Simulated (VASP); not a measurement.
# BeB15P16 (a cell with a defect) in VASP: single point with PBE

Aim: the single point of BeB15P16 (a cell with a defect) with PBE.

Program: VASP 6.6.1. These are calculated values, not measurements. Logs are shortened: lines on timing, memory, paths and dates and some standing lists are left out, and cuts for length are marked.

**1. The cell of the first run**

The cell holds a defect, 32 atoms: a = 7.878 Å, b = 7.878 Å, c = 7.878 Å, α = 109.47°, β = 109.47°, γ = 109.47°.

**2. Single point, PBE, collinear spin**

The input, INCAR:

```
SYSTEM = BeB15P16
PREC = Accurate ; ENCUT = 520
EDIFF = 1E-6 ; ISMEAR = 0
SIGMA = 0.01 ; LREAL = Auto
LASPH = .True. ; NELM = 150
ALGO = Normal ; ISIF = 2
LWAVE = .False. ; LCHARG = .True.
ISPIN = 2 ; MAGMOM = 0.2 0 0 0 0 0 0 0 0 0 0 0 0 0 0 0 0.2 0 0 0.2 0 0.2 0 0 0 0 0 0 0.2 0 0 0
LORBIT = 11 ; GGA = PE
LELF = .True. ; LVHAR = .True.
NBANDS = 90
```

The input, KPOINTS:

```
Automatic mesh
0
Gamma
  2 2 2
  0.5 0.5 0.5
```

The input, POSCAR:

```
BeB15P16
1.0
   -4.5481927936      4.5481927936     -4.5481927936
    4.5481927936     -4.5481927936     -4.5481927936
   -4.5481927936     -4.5481927936      4.5481927936
Be B P
1 15 16
Direct
    0.0000000000      0.2500000000      0.7500000000
    0.7484174510      0.2500000000      1.0022462880
    0.5000000000      0.2500000000      0.2500000000
    0.2522462880     -0.0015825490      0.7500000000
    0.2522462880      0.2500000000      0.4984174510
    1.0000000000      0.9984174510      1.0022462880
    0.7477537120     -0.0022462880      0.2461711630
    0.5000000000      0.7500000000      0.7500000000
    0.4961711630     -0.0022462880      0.4977537120
    0.2515825490      0.7538288370      1.0015825490
    0.0000000000      0.7500000000      0.2500000000
    0.7484174510      0.5022462880      0.7500000000
    0.7477537120      0.7461711630      0.4977537120
    0.5038288370      0.5015825490      1.0015825490
    0.2515825490      0.5015825490      0.2538288370
    0.0000000000      0.5022462880      0.4984174510
    0.0000000000      0.5119696237      0.7500000000
    0.7524163617      0.5011140569      0.0011140569
    0.4986976952      0.4975836383      0.2486976952
    0.2619696237      0.2500000000      0.7500000000
    0.2511140569      0.5011140569      0.5024163617
    0.0000000000      0.2500000000      0.0119696237
    0.7488859431      0.2500000000      0.2513023048
    0.5013023048     -0.0011140569      0.7500000000
    0.5013023048      0.2500000000      0.4988859431
    0.2511140569      0.0024163617      0.0011140569
    0.0000000000     -0.0011140569      0.2513023048
    0.7488859431      0.7513023048      0.7500000000
    0.7380303763     -0.0119696237      0.4880303763
    0.4986976952      0.7486976952     -0.0024163617
    0.2475836383      0.7486976952      0.2486976952
    0.0000000000      0.7513023048      0.4988859431
```

Potentials or basis: VASP PAW PBE potentials, release 64 (Be, B, P).

The run is started by

```bash
$ cat potpaw_PBE.64/Be/POTCAR potpaw_PBE.64/B/POTCAR potpaw_PBE.64/P/POTCAR > POTCAR
$ mpirun -np 1 vasp_std > vasp.out
```

OUTCAR:

```text
SYSTEM = BeB15P16
   PREC = Accurate
   ENCUT = 520
   EDIFF = 1E-6
   ISMEAR = 0
   LREAL = Auto
   LASPH = .True.
   NELM = 150
   ISIF = 2
   ISPIN = 2
   LORBIT = 11
   GGA = PE

 ion  position               nearest neighbor table
   1  0.000  0.250  0.750-  17 2.06  20 2.06  22 2.06  29 2.06
   2  0.748  0.250  0.002-  22 1.96  23 1.96  18 1.97  24 1.97
   3  0.500  0.250  0.250-  19 1.96  23 1.96  25 1.96  26 1.96
   4  0.252  0.998  0.750-  20 1.96  24 1.96  26 1.97  32 1.97
   5  0.252  0.250  0.498-  20 1.96  25 1.96  27 1.97  21 1.97
   6  0.000  0.998  0.002-  22 1.96  27 1.96  26 1.97  28 1.97
[... 24 lines left out ...]
  31  0.248  0.749  0.249-  11 1.96   9 1.96  15 1.97  10 1.97
  32  0.000  0.751  0.499-  11 1.96  16 1.96  13 1.97   4 1.97

  LATTYP: Found a body centered cubic cell.
 ALAT       =     9.0963855872

  Lattice vectors:

 A1 = (  -4.5481927936,   4.5481927936,  -4.5481927936)
 A2 = (   4.5481927936,  -4.5481927936,  -4.5481927936)
 A3 = (  -4.5481927936,  -4.5481927936,   4.5481927936)

Analysis of symmetry for initial positions (statically):
=====================================================================
 Subroutine PRICEL returns:
 Original cell was already a primitive cell.

 Routine SETGRP: Setting up the symmetry group for a
 body centered cubic supercell.

 Subroutine GETGRP returns: Found 24 space group operations
 (whereof  2 operations were pure point group operations)
 out of a pool of 48 trial point group operations.

The static configuration has the point symmetry C_1h.
 The point group associated with its full space group is T_d .

Analysis of symmetry for dynamics (positions and initial velocities):
=====================================================================
 Subroutine PRICEL returns:
 Original cell was already a primitive cell.

 Routine SETGRP: Setting up the symmetry group for a
 body centered cubic supercell.

 Subroutine GETGRP returns: Found 24 space group operations
 (whereof  2 operations were pure point group operations)
 out of a pool of 48 trial point group operations.

The dynamic configuration has the point symmetry C_1h.
 The point group associated with its full space group is T_d .

Analysis of structural, dynamic, and magnetic symmetry:
=====================================================================
 Subroutine PRICEL returns:
 Original cell was already a primitive cell.

 Routine SETGRP: Setting up the symmetry group for a
 body centered cubic supercell.

 Subroutine GETGRP returns: Found 24 space group operations
 (whereof  2 operations were pure point group operations)
 out of a pool of 48 trial point group operations.

The overall configuration has the point symmetry C_1h.
 The point group associated with its full space group is T_d .

 Subroutine INISYM returns: Found 24 space group operations
 (whereof  2 operations are pure point group operations),
 and found     1 'primitive' translations

----------------------------------------------------------------------------------------

                                     Primitive cell

  volume of cell :     376.3367

  direct lattice vectors                    reciprocal lattice vectors
    -4.548192794  4.548192794 -4.548192794    -0.109933774  0.000000000 -0.109933774
     4.548192794 -4.548192794 -4.548192794     0.000000000 -0.109933774 -0.109933774
    -4.548192794 -4.548192794  4.548192794    -0.109933774 -0.109933774  0.000000000

  length of vectors
     7.877701001  7.877701001  7.877701001     0.155469835  0.155469835  0.155469835

  position of ions in fractional coordinates (direct lattice)
     0.000000000  0.250000000  0.750000000
     0.748417451  0.250000000  0.002246288
     0.500000000  0.250000000  0.250000000
     0.252246288  0.998417451  0.750000000
     0.252246288  0.250000000  0.498417451
     0.000000000  0.998417451  0.002246288
[... 24 lines left out ...]
     0.247583638  0.748697695  0.248697695
     0.000000000  0.751302305  0.498885943

  ion indices of the primitive-cell ions
   primitive index   ion index
                 1           1
                 2           2
                 3           3
                 4           4
                 5           5
                 6           6
[... 24 lines left out ...]
                31          31
                32          32
[... 35 lines left out ...]
   dimension x,y,z NGXF=   120 NGYF=  120 NGZF=  120
   ions per type =               1  15  16
   NGX,Y,Z   is equivalent  to a cutoff of  12.66, 12.66, 12.66 a.u.
   NGXF,Y,Z  is equivalent  to a cutoff of  25.32, 25.32, 25.32 a.u.
 SYSTEM =  BeB15P16
   PREC   = accura    normal or accurate (medium, high low for compatibility)
   ISTART =      0    job   : 0-new  1-cont  2-samecut
   ICHARG =      2    charge: 1-file 2-atom 10-const
   ISPIN  =      2    spin polarized calculation?
   LNONCOLLINEAR =      F non collinear calculations
   LSORBIT =      F    spin-orbit coupling
   LASPH  =      T    aspherical Exc in radial PAW
   ENCUT  =  520.0 eV  38.22 Ry    6.18 a.u.  14.65 14.65 14.65*2*pi/ulx,y,z
   NELM   =    150;   NELMIN=  2; NELMDL= -5     # of ELM steps
   EDIFF  = 0.1E-05   stopping-criterion for ELM
   LREAL  =      T    real-space projection
   EDIFFG = 0.1E-04   stopping-criterion for IOM
   NSW    =      0    number of steps for IOM
   IBRION =     -1    ionic relax: 0-MD 1-quasi-New 2-CG
   NFREE  =      0    steps in history (QN), initial steepest desc. (CG)
   ISIF   =      2    stress and relaxation
   ISYM   =      2    0-nonsym 1-usesym 2-fastsym
   POTIM  = 0.5000    time-step for ionic-motion
   TEBEG  =    0.0;   TEEND  =   0.0 temperature during run
   PSTRESS=    0.0 pullay stress
   NELECT =     127.0000    total number of electrons
   NUPDOWN=      -1.0000    fix difference up-down
   EMIN   =  10.00;   EMAX   =-10.00  energy-range for DOS
   EFERMI =   0.00;   METHOD = LEGACY
   ISMEAR =     0;   SIGMA  =   0.01  broadening in eV -4-tet -1-fermi 0-gaus
   EFERMI_NEDOS =   21; number of points for ismear=-14 and -15
   IALGO  =     38    algorithm
   IMIX   =      4    mixing-type and parameters
     AMIX     =   0.40;   BMIX     =  1.00
     AMIX_MAG =   1.60;   BMIX_MAG =  1.00
  volume/ion in A,a.u.               =      11.76        79.36
  Fermi-wavevector in a.u.,A,eV,Ry     =   1.139770  2.153853 17.674996  1.299076
  Thomas-Fermi vector in A             =   2.276473
   LORBIT       =     11    0 simple, 1 ext, 2 COOP (PROOUT), +10 PAW based schemes
   GGA     = PE    functional components
   LHFCALC =     F    Hartree Fock is set to
   AEXX    =    0.0000 exact exchange contribution
   IVDW    =     0    specifies the selected vdW correction
   LEPSILON=     F    determine dielectric tensor
   LRPA    =     F    only Hartree local field effects (RPA)
 spin polarized calculation
 Gauss-broadening in eV      SIGMA  =   0.01
  energy-cutoff  :      520.00
  volume of cell :      376.34
 maximum number of plane-waves:     10168
 NGX is ok and might be reduce to    60
   NGX = 29   NGY = 29   NGZ = 29

 number of electron     127.0000005 magnetization       0.4999756

 Free energy of the ion-electron system (eV)
  ---------------------------------------------------
  ext. energy  EPLUGINS =         0.00000000
  ---------------------------------------------------
  free energy    TOTEN  =      -202.14102381 eV

  energy without entropy =     -202.13909553  energy(sigma->0) =     -202.14005967

 E-fermi :   6.6900     XC(G=0): -10.8620

 val. band max:        6.6869497214   @ k =   0.2500   0.2500   0.2500
 cond. band min:       6.7424731695   @ k =   0.2500   0.2500   0.2500
 fundamental gap:      0.0555234481
 Fermi energy:         6.6899953856

 spin component 1

 k-point     1 :       0.2500    0.2500    0.2500
  band No.  band energies     occupation
      1      -7.0391      1.00000
      2      -7.0391      1.00000
      3      -7.0391      1.00000
      4      -6.6705      1.00000
      5      -4.4636      1.00000
      6      -4.4636      1.00000
[... 145 lines left out ...]
     74      10.8991      0.00000
     75      10.8991      0.00000
 Fermi energy:         6.6899953856

 spin component 2

 k-point     1 :       0.2500    0.2500    0.2500
  band No.  band energies     occupation
      1      -7.0242      1.00000
      2      -7.0242      1.00000
      3      -7.0242      1.00000
      4      -6.6476      1.00000
      5      -4.4498      1.00000
      6      -4.4498      1.00000
[... 145 lines left out ...]
     74      10.9148      0.00000
     75      10.9148      0.00000
 [bands above 75 left out]

------------------------ aborting loop because EDIFF is reached ----------------------------------------

  FORCE on cell =-STRESS in cart. coord.  units (eV):
  Direction    XX          YY          ZZ          XY          YZ          ZX
  --------------------------------------------------------------------------------------
  -------------------------------------------------------------------------------------
  Total        5.6036119      5.6036119      5.6036119      0.0000000     -0.0000000     -0.0000000
  in kB       23.8562425     23.8562425     23.8562425      0.0000000     -0.0000000     -0.0000000
  external PRESSURE =      23.8562425 kB  Pullay stress =       0.0000000 kB

 VOLUME and BASIS-vectors are now :
 -----------------------------------------------------------------------------
  energy-cutoff  :      520.00
  volume of cell :      376.34
      direct lattice vectors                 reciprocal lattice vectors
    -4.548192794  4.548192794 -4.548192794    -0.109933774  0.000000000 -0.109933774
     4.548192794 -4.548192794 -4.548192794     0.000000000 -0.109933774 -0.109933774
    -4.548192794 -4.548192794  4.548192794    -0.109933774 -0.109933774  0.000000000

 POSITION                                       TOTAL-FORCE (eV/Angst)
 -----------------------------------------------------------------------------------
     -2.27410     -4.54819      2.27410         0.000000     -0.000000     -0.000000
     -2.27712      2.25668     -4.53078        -0.014486      0.011675     -0.011675
     -2.27410      0.00000     -2.27410         0.000000     -0.000000     -0.000000
     -0.01741     -6.80487     -2.27712         0.011675     -0.011675     -0.014486
     -2.27712     -2.25668     -0.01741        -0.014486     -0.011675      0.011675
      4.53078     -4.55121     -4.53078         0.011675     -0.014486     -0.011675
[... 24 lines left out ...]
      1.14804     -3.41029     -3.40015        -0.000382     -0.014374     -0.000382
      1.14804     -5.68610     -1.14804        -0.000382      0.014374      0.000382
 -----------------------------------------------------------------------------------
    total drift:                               -0.000001     -0.000001     -0.000003

  FREE ENERGIE OF THE ION-ELECTRON SYSTEM (eV)
  ---------------------------------------------------
  free  energy   TOTEN  =      -202.1410238107 eV

  energy  without entropy=     -202.1390955317  energy(sigma->0) =     -202.14005967

 total charge

# of ion       s       p       d       tot
------------------------------------------
    1        0.471   0.866   0.000   1.337
    2        0.669   1.265   0.000   1.934
    3        0.672   1.286   0.000   1.958
    4        0.669   1.265   0.000   1.934
    5        0.669   1.265   0.000   1.934
    6        0.669   1.265   0.000   1.934
[... 24 lines left out ...]
   31        0.994   1.572   0.000   2.566
   32        0.994   1.572   0.000   2.566
--------------------------------------------------
tot         26.460  45.127   0.000  71.587

 magnetization (x)

# of ion       s       p       d       tot
------------------------------------------
    1        0.002   0.039   0.000   0.041
    2        0.000   0.007   0.000   0.008
    3        0.000   0.006   0.000   0.006
    4        0.000   0.007   0.000   0.008
    5        0.000   0.007   0.000   0.008
    6        0.000   0.007   0.000   0.008
[... 24 lines left out ...]
   31        0.000   0.006   0.000   0.006
   32        0.000   0.006   0.000   0.006
--------------------------------------------------
tot          0.009   0.317   0.000   0.326
```

Wall time 3.2 min (1 thread of AMD EPYC 9R45 (Zen 5), shared host); peak memory 0.64 GiB.

What came out:

* Free energy: -202.1410 eV
* Pressure: 2.4 GPa
* Largest force: 0.022 eV/Å
* Net moment: 0.50 μB per cell
* Site moments: Be +0.04; B +0.01; P +0.03, +0.01 (each value once) μB
* Valence electrons inside the program's atomic spheres: Be 1.34; B 1.93, 1.96 (each value once); P 2.59, 2.57 (each value once)

Forces on the atoms (eV/Å):
```
Be   0.000  0.000  0.000
B   -0.014  0.012 -0.012
B    0.000  0.000  0.000
B    0.012 -0.012 -0.014
B   -0.014 -0.012  0.012
B    0.012 -0.014 -0.012
B   -0.012 -0.012  0.014
B    0.000  0.000  0.000
B   -0.012  0.014 -0.012
B    0.014  0.012  0.012
B    0.000  0.000  0.000
B   -0.012  0.012 -0.014
B    0.014 -0.012 -0.012
B    0.012  0.014  0.012
B    0.012  0.012  0.014
B   -0.012 -0.014  0.012
P    0.008 -0.008 -0.008
P    0.000 -0.014  0.000
P   -0.014  0.000  0.000
P   -0.008  0.008 -0.008
P    0.000  0.000 -0.014
P   -0.008 -0.008  0.008
P    0.014  0.000  0.000
P    0.000  0.000  0.014
P    0.014  0.000  0.000
P   -0.014  0.000  0.000
P    0.000  0.014  0.000
P    0.000  0.000  0.014
P    0.008  0.008  0.008
P    0.000  0.000 -0.014
P    0.000 -0.014  0.000
P    0.000  0.014  0.000
```

Levels at points of the mesh, in eV from the Fermi level:
Spin up:
```tsv
k point	band 62	band 63	band 64	band 65	band 66	band 67
(0.25, 0.25, 0.25)	0.00	0.00	0.00	3.10	3.10	3.10
```
Spin down:
| k point | band 58 | band 59 | band 60 | band 61 | band 62 | band 63 | band 64 | band 65 | band 66 | band 67 |
| --- | --- | --- | --- | --- | --- | --- | --- | --- | --- | --- |
| (0.25, 0.25, 0.25) | -0.54 | -0.52 | -0.52 | -0.52 | 0.05 | 0.05 | 0.05 | 3.11 | 3.11 | 3.11 |

Caveat: the k points lie up to 0.49 Å⁻¹ apart.
